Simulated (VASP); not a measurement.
LuAs:

```
Lu As
1.0
     0.00000    2.83819    2.83819
     2.83819    0.00000    2.83819
     2.83819    2.83819    0.00000
Lu As
1 1
Direct
  0.50000 0.50000 0.50000
  0.00000 0.00000 0.00000
```

The cell is a database's computed one.

Base run:

| Property | Result |
| --- | --- |
| Program | VASP 6.6.1 |
| Functional | MS2 |
| Potentials or basis | VASP PAW PBE potentials, release 64 (Lu, As) |
| Cutoff | 520 eV |
| k mesh | 8 × 8 × 8 |
| Occupations | fermi-dirac, width 0.05 eV |
| Spin | no spin polarisation |

Its results: pressure -2.4 GPa.

Problem. After a change of settings the same cell gave: pressure -11.1 GPa. Which change was it?
A. functional from MS2 to PBE; occupations from fermi-dirac, width 0.05 eV to gaussian, width 0.021 eV
B. functional from MS2 to SCAN; further incar settings from ALGO = Normal; EDIFF = 1e-06 to ALGO = Normal; EDIFF = 1e-07
C. functional from MS2 to revTPSS

Solution. C.

Caveats: the PAW data sets were made with another functional, which shifts forces and pressure a little.

Timing: 7 timed runs behind this (inputs of 2 atoms) took 24 s to 13 min of wall time each (median 5.1 min), on one MPI rank of various Intel Xeon processors. The hosts were shared, so the times are rough.
